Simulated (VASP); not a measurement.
The system is AlN, space group P6_3mc.

```
Al N
1.0
     3.11300    0.00000    0.00000
    -1.55650    2.69594    0.00000
     0.00000    0.00000    4.98100
Al N
2 2
Direct
  0.66667 0.33333 0.50000
  0.33333 0.66667 0.00000
  0.66667 0.33333 0.88000
  0.33333 0.66667 0.38000
```

Level of theory: PBE; plane waves and PAW (Al, N), in VASP 6.6.1. Settings: PAW datasets (Al, N), PAW release PBE 64, 12×12×7 k-mesh, ENCUT 520 eV, ISMEAR 0, SIGMA 0.05 eV. Independent particles: no excitons, no quasiparticle shift.

Absorption under the direct gap is the tail of the CSHIFT broadening, and fine structure depends on the mesh.

The database entry behind the starting cell differs from later determinations by our own check (inner coordinate u about 0.002 short), so it need not match the best structure at ambient conditions.

Q: What does the calculation give for the imaginary dielectric function against photon energy?

Light drives vertical transitions, so the absorption sets in only above the least direct gap, 4.22 eV, apart from the broadening. Distinct peaks of the imaginary dielectric function (xx) stand at 7.94 and 10.82 eV; the one at 7.94 eV is strongest. It passes 3 % of its top at 4.19 eV.

The imaginary dielectric function has structure finer than the step of the table below, so its rows give means over 1 eV, whole bins alone (the curve runs from 0 to 25.0 eV). Peaks (eV: height): xx 7.9: 8.46, 10.8: 5.72; zz 6.8: 8.40, 9.7: 6.42, 11.8: 6.08.

The imaginary dielectric function by photon energy; means over each step:

```csv
photon energy (eV),xx,zz
1,0.0204,0.0234
2,0.0462,0.0536
3,0.0891,0.107
4,0.238,0.325
5,0.924,1.14
6,2.53,4.01
7,6.19,8.04
8,7.57,5.62
9,5.47,4.62
10,4.64,5.73
11,5.22,4.67
12,5.14,5.37
13,4.31,3.95
14,2.93,2.59
15,1.91,1.95
16,1.25,1.28
17,0.940,0.933
18,0.561,0.530
19,0.444,0.481
20,0.371,0.408
21,0.315,0.400
22,0.279,0.334
23,0.263,0.300
24,0.294,0.278
```

Measured cost: 11 s on 4 MPI ranks of AMD EPYC 9R45 (Zen 5), shared host (VASP, SCF and optical response, PBE, AlN, 4 atoms, k-mesh 12×12×7, cutoff 520 eV).

[Lines on the potential files, build, host, timing and source positions are cut from VASP's logs without a mark.]

[Logs are printed without paths, hosts, clocks, repeated set-up lines and the standing remarks that a program may print on its own settings, such as how far it seeks lower states.]

[Hosts, paths, dates, database ids (printed as entryN), source tags and the programs' standing remarks are cut or masked in the printed files.]
